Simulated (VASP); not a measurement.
# Cd3Pd (Pm-3m) in VASP: settings compared

The runs below take Cd3Pd through single point, with BLYP, LDA, PBEsol.

Everything below comes from runs of VASP 6.6.1. Logs are shortened: lines on timing, memory, paths and dates and some standing lists are left out, and cuts for length are marked.

## (1) The cell of the first run

It takes space group Pm-3m (No. 221, cubic). The conventional cell has a = 4.208 Å, b = 4.208 Å, c = 4.208 Å, α = 90.00°, β = 90.00°, γ = 90.00°. Cd (site symmetry 4/mmm) has 8 Cd at 2.98 Å and 4 Pd at 2.98 Å within 3.9 Å. Within 3.9 Å of Pd (site symmetry m-3m) lie 12 Cd at 2.98 Å.

## (2) Single point, BLYP

INCAR reads:

```
SYSTEM = Cd3Pd
  PREC = Accurate
  ENCUT = 500
  EDIFF = 1E-6
  ISMEAR = -1
  SIGMA = 0.1
  LREAL = .FALSE.
  LASPH = .TRUE.
  NELM = 120
  ALGO = Normal
  ISIF = 2
  LWAVE = .FALSE.
  LCHARG = .FALSE.
  GGA = B5
  ALDAX = 1.0
  AGGAX = 1.0
  AGGAC = 1.0
  ALDAC = 0.0
  NBANDS = 31
  GGA_COMPAT = .FALSE.
```

KPOINTS reads:

```
Automatic mesh
0
Gamma
  3 3 3
  0.5 0.5 0.5
```

POSCAR reads:

```
Cd3Pd
1.0
    4.2084790200      0.0000000000      0.0000000000
    0.0000000000      4.2084790200      0.0000000000
    0.0000000000      0.0000000000      4.2084790200
Cd Pd
3 1
Direct
    0.0000000000      0.5000000000      0.5000000000
    0.5000000000      0.0000000000      0.5000000000
    0.5000000000      0.5000000000      0.0000000000
    0.0000000000      0.0000000000      0.0000000000
```

Potentials or basis: VASP PAW PBE potentials, release 64 (Cd, Pd).

Command:

```console
$ cat potpaw_PBE.64/Cd/POTCAR potpaw_PBE.64/Pd/POTCAR > POTCAR
$ mpirun -np 1 vasp_std > vasp.out
```

OUTCAR:

```text
SYSTEM = Cd3Pd
   PREC = Accurate
   ENCUT = 500
   EDIFF = 1E-6
   ISMEAR = -1
   LREAL = .FALSE.
   LASPH = .TRUE.
   NELM = 120
   ISIF = 2
   GGA = B5

 ion  position               nearest neighbor table
   1  0.000  0.500  0.500-   2 2.98   3 2.98   4 2.98   3 2.98   4 2.98   2 2.98   4 2.98   4 2.98
                             2 2.98   3 2.98   3 2.98   2 2.98
   2  0.500  0.000  0.500-   1 2.98   3 2.98   4 2.98   3 2.98   4 2.98   1 2.98   3 2.98   3 2.98
                             1 2.98   4 2.98   4 2.98   1 2.98
   3  0.500  0.500  0.000-   1 2.98   2 2.98   4 2.98   1 2.98   2 2.98   2 2.98   4 2.98   2 2.98
                             1 2.98   4 2.98   1 2.98   4 2.98
   4  0.000  0.000  0.000-   1 2.98   2 2.98   3 2.98   1 2.98   2 2.98   1 2.98   3 2.98   1 2.98
                             2 2.98   3 2.98   2 2.98   3 2.98

  LATTYP: Found a simple cubic cell.
 ALAT       =     4.2084790200

  Lattice vectors:

 A1 = (   4.2084790200,   0.0000000000,   0.0000000000)
 A2 = (   0.0000000000,   4.2084790200,   0.0000000000)
 A3 = (   0.0000000000,   0.0000000000,   4.2084790200)

Analysis of symmetry for initial positions (statically):
=====================================================================
 Subroutine PRICEL returns:
 Original cell was already a primitive cell.

 Routine SETGRP: Setting up the symmetry group for a
 simple cubic supercell.

 Subroutine GETGRP returns: Found 48 space group operations
 (whereof 48 operations were pure point group operations)
 out of a pool of 48 trial point group operations.

The static configuration has the point symmetry O_h .

Analysis of symmetry for dynamics (positions and initial velocities):
=====================================================================
 Subroutine PRICEL returns:
 Original cell was already a primitive cell.

 Routine SETGRP: Setting up the symmetry group for a
 simple cubic supercell.

 Subroutine GETGRP returns: Found 48 space group operations
 (whereof 48 operations were pure point group operations)
 out of a pool of 48 trial point group operations.

The dynamic configuration has the point symmetry O_h .

 Subroutine INISYM returns: Found 48 space group operations
 (whereof 48 operations are pure point group operations),
 and found     1 'primitive' translations

----------------------------------------------------------------------------------------
[... 74 lines left out ...]
   ENCUT  =  500.0 eV  36.75 Ry    6.06 a.u.   7.67  7.67  7.67*2*pi/ulx,y,z
   NELM   =    120;   NELMIN=  2; NELMDL= -5     # of ELM steps
   EDIFF  = 0.1E-05   stopping-criterion for ELM
   LREAL  =      F    real-space projection
   EDIFFG = 0.1E-04   stopping-criterion for IOM
   NSW    =      0    number of steps for IOM
   IBRION =     -1    ionic relax: 0-MD 1-quasi-New 2-CG
   NFREE  =      0    steps in history (QN), initial steepest desc. (CG)
   ISIF   =      2    stress and relaxation
   ISYM   =      2    0-nonsym 1-usesym 2-fastsym
   POTIM  = 0.5000    time-step for ionic-motion
   TEBEG  =    0.0;   TEEND  =   0.0 temperature during run
   PSTRESS=    0.0 pullay stress
   NELECT =      46.0000    total number of electrons
   NUPDOWN=      -1.0000    fix difference up-down
   EMIN   =  10.00;   EMAX   =-10.00  energy-range for DOS
   EFERMI =   0.00;   METHOD = LEGACY
   ISMEAR =    -1;   SIGMA  =   0.10  broadening in eV -4-tet -1-fermi 0-gaus
   EFERMI_NEDOS =   21; number of points for ismear=-14 and -15
   IALGO  =     38    algorithm
   IMIX   =      4    mixing-type and parameters
     AMIX     =   0.40;   BMIX     =  1.00
     AMIX_MAG =   1.60;   BMIX_MAG =  1.00
  volume/ion in A,a.u.               =      18.63       125.75
  Fermi-wavevector in a.u.,A,eV,Ry     =   1.393806  2.633911 26.431966  1.942695
  Thomas-Fermi vector in A             =   2.517416
   LORBIT       =      0    0 simple, 1 ext, 2 COOP (PROOUT), +10 PAW based schemes
   GGA     = B5    functional components
   LHFCALC =     F    Hartree Fock is set to
   AEXX    =    0.0000 exact exchange contribution
   IVDW    =     0    specifies the selected vdW correction
   LEPSILON=     F    determine dielectric tensor
   LRPA    =     F    only Hartree local field effects (RPA)
 non-spin polarized calculation
  energy-cutoff  :      500.00
  volume of cell :       74.54
 maximum number of plane-waves:      1905
 NGX is ok and might be reduce to    32
   NGX = 15   NGY = 15   NGZ = 15

 number of electron      46.0000043 magnetization

 Free energy of the ion-electron system (eV)
  ---------------------------------------------------
  ext. energy  EPLUGINS =         0.00000000
  ---------------------------------------------------
  free energy    TOTEN  =        -5.20517574 eV

  energy without entropy =       -5.14747612  energy(sigma->0) =       -5.17632593

 E-fermi :   4.8961     XC(G=0): -11.2453

 val. band max:        4.8022167161   @ k =   0.1667   0.1667   0.1667
 cond. band min:       6.0174289607   @ k =   0.5000   0.5000   0.5000
 fundamental gap:      1.2152122446
 Fermi energy:         4.8961387428

 k-point     1 :       0.1667    0.1667    0.1667
  band No.  band energies     occupation
      1      -4.8912      2.00000
      2      -4.6807      2.00000
      3      -4.6513      2.00000
      4      -4.6513      2.00000
      5      -4.2821      2.00000
      6      -4.2821      2.00000
[... 125 lines left out ...]
     30      19.4629      0.00000
     31      19.5072      0.00000

------------------------ aborting loop because EDIFF is reached ----------------------------------------

  FORCE on cell =-STRESS in cart. coord.  units (eV):
  Direction    XX          YY          ZZ          XY          YZ          ZX
  --------------------------------------------------------------------------------------
  -------------------------------------------------------------------------------------
  Total        4.4325315      4.4325315      4.4325315     -0.0000000     -0.0000000      0.0000000
  in kB       95.2767445     95.2767445     95.2767445     -0.0000000     -0.0000000      0.0000000
  external PRESSURE =      95.2767445 kB  Pullay stress =       0.0000000 kB

 VOLUME and BASIS-vectors are now :
 -----------------------------------------------------------------------------
  energy-cutoff  :      500.00
  volume of cell :       74.54
      direct lattice vectors                 reciprocal lattice vectors
     4.208479020  0.000000000  0.000000000     0.237615536  0.000000000  0.000000000
     0.000000000  4.208479020  0.000000000     0.000000000  0.237615536  0.000000000
     0.000000000  0.000000000  4.208479020     0.000000000  0.000000000  0.237615536

 POSITION                                       TOTAL-FORCE (eV/Angst)
 -----------------------------------------------------------------------------------
      0.00000      2.10424      2.10424         0.000000      0.000000      0.000000
      2.10424      0.00000      2.10424         0.000000      0.000000      0.000000
      2.10424      2.10424      0.00000         0.000000      0.000000      0.000000
      0.00000      0.00000      0.00000         0.000000      0.000000      0.000000
 -----------------------------------------------------------------------------------
    total drift:                                0.000000     -0.000000     -0.000000

  FREE ENERGIE OF THE ION-ELECTRON SYSTEM (eV)
  ---------------------------------------------------
  free  energy   TOTEN  =        -5.2051757406 eV

  energy  without entropy=       -5.1474761180  energy(sigma->0) =       -5.17632593
```

Run time: 30 s. Hardware: 1 thread of AMD EPYC 7R43 (Zen 3), shared host; peak memory 0.14 GiB.

Results:

* Free energy: -5.2052 eV
* Pressure: 9.5 GPa
* Band gap on the k mesh: zero (bands 23 and 24 overlap by 2.84 eV)

Levels at points of the mesh, in eV from the Fermi level:
```csv
k point,band 22,band 23,band 24,band 25,band 26,band 27
"(0.50, 0.50, 0.50)",-1.24,-1.24,-1.24,1.12,1.12,1.12
```

Caveat: the k points lie up to 0.50 Å⁻¹ apart, too coarse for converged energies and pressures of a metal; the PAW data sets were made with another functional, which shifts forces and pressure a little.

## (3) Single point, LDA

INCAR reads:

```
PREC     = Accurate       # precision mode
ENCUT    = 500            # plane-wave cutoff, eV
EDIFF    = 1E-6           # SCF threshold, eV
ISMEAR   = -1             # smearing method
SIGMA    = 0.1            # smearing width, eV
LREAL    = False          # projectors in reciprocal space
LASPH    = True           # aspherical terms in the spheres
NELM     = 120            # most SCF steps
ALGO     = Normal         # electronic algorithm
ISIF     = 2              # what is computed and relaxed
LWAVE    = False          # write WAVECAR
LCHARG   = False          # write CHGCAR
GGA      = CA             # functional
NBANDS   = 31             # bands
GGA_COMPAT= False
```

KPOINTS is that of step 2.

POSCAR is that of step 2.

Potentials or basis: VASP PAW LDA potentials, release 64 (Cd, Pd).

Command:

```console
$ cat potpaw_LDA.64/Cd/POTCAR potpaw_LDA.64/Pd/POTCAR > POTCAR
$ mpirun -np 1 vasp_std > vasp.out
```

Wall time 6.9 s (1 thread of AMD EPYC 7R43 (Zen 3), shared host); peak memory 0.12 GiB.

The run converged. Its results:

| Property | Result |
| --- | --- |
| Free energy | -12.0047 eV |
| Pressure | -6.5 GPa |
| Band gap on the k mesh | zero (bands 23 and 24 overlap by 2.91 eV) |

Levels at points of the mesh, in eV from the Fermi level:
| k point | band 22 | band 23 | band 24 | band 25 | band 26 | band 27 |
| --- | --- | --- | --- | --- | --- | --- |
| (0.50, 0.50, 0.50) | -1.36 | -1.36 | -1.36 | 1.21 | 1.21 | 1.21 |

Caveat: the k points lie up to 0.50 Å⁻¹ apart, too coarse for converged energies and pressures of a metal.

## (4) Single point, PBEsol

INCAR reads:

```
PREC = Accurate ; ENCUT = 500
EDIFF = 1E-6 ; ISMEAR = -1
SIGMA = 0.1 ; LREAL = F
LASPH = T ; NELM = 120
ALGO = Normal ; ISIF = 2
LWAVE = F ; LCHARG = F
GGA = PS ; NBANDS = 31
GGA_COMPAT = F
```

KPOINTS is that of step 3.

POSCAR is that of step 3.

Potentials or basis: VASP PAW PBE potentials, release 64 (Cd, Pd).

Command:

```console
$ cat potpaw_PBE.64/Cd/POTCAR potpaw_PBE.64/Pd/POTCAR > POTCAR
$ mpirun -np 1 vasp_std > vasp.out
```

Run time: 10 s. Hardware: 1 thread of AMD EPYC 7R43 (Zen 3), shared host; peak memory 0.14 GiB.

The run converged. Its results:

| Property | Result |
| --- | --- |
| Free energy | -10.5399 eV |
| Pressure | -2.9 GPa |
| Band gap on the k mesh | zero (bands 23 and 24 overlap by 2.92 eV) |

Levels at points of the mesh, in eV from the Fermi level:
```
           k point  band 22  band 23  band 24  band 25  band 26  band 27
(0.50, 0.50, 0.50)    -1.39    -1.39    -1.39     1.25     1.25     1.25
```

Caveat: the k points lie up to 0.50 Å⁻¹ apart, too coarse for converged energies and pressures of a metal; the PAW data sets were made with another functional, which shifts forces and pressure a little.

## (5) The runs side by side

```csv
level,potentials or basis,gap on the mesh (eV),pressure (GPa)
BLYP,"VASP PAW PBE potentials, release 64 (Cd, Pd)",none,9.5
LDA,"VASP PAW LDA potentials, release 64 (Cd, Pd)",none,-6.5
PBEsol,"VASP PAW PBE potentials, release 64 (Cd, Pd)",none,-2.9
```

Alike in all rows: task single point; no spin polarisation; cell as given; k mesh 3 × 3 × 3, shifted; cutoff (eV) 500; smearing fermi-dirac 0.1 eV.

Caveats: all runs use coarse meshes; the PAW data sets were made with another functional, which shifts forces and pressure a little (at least some runs).

Absolute energies hang on the potentials; compare differences alone.
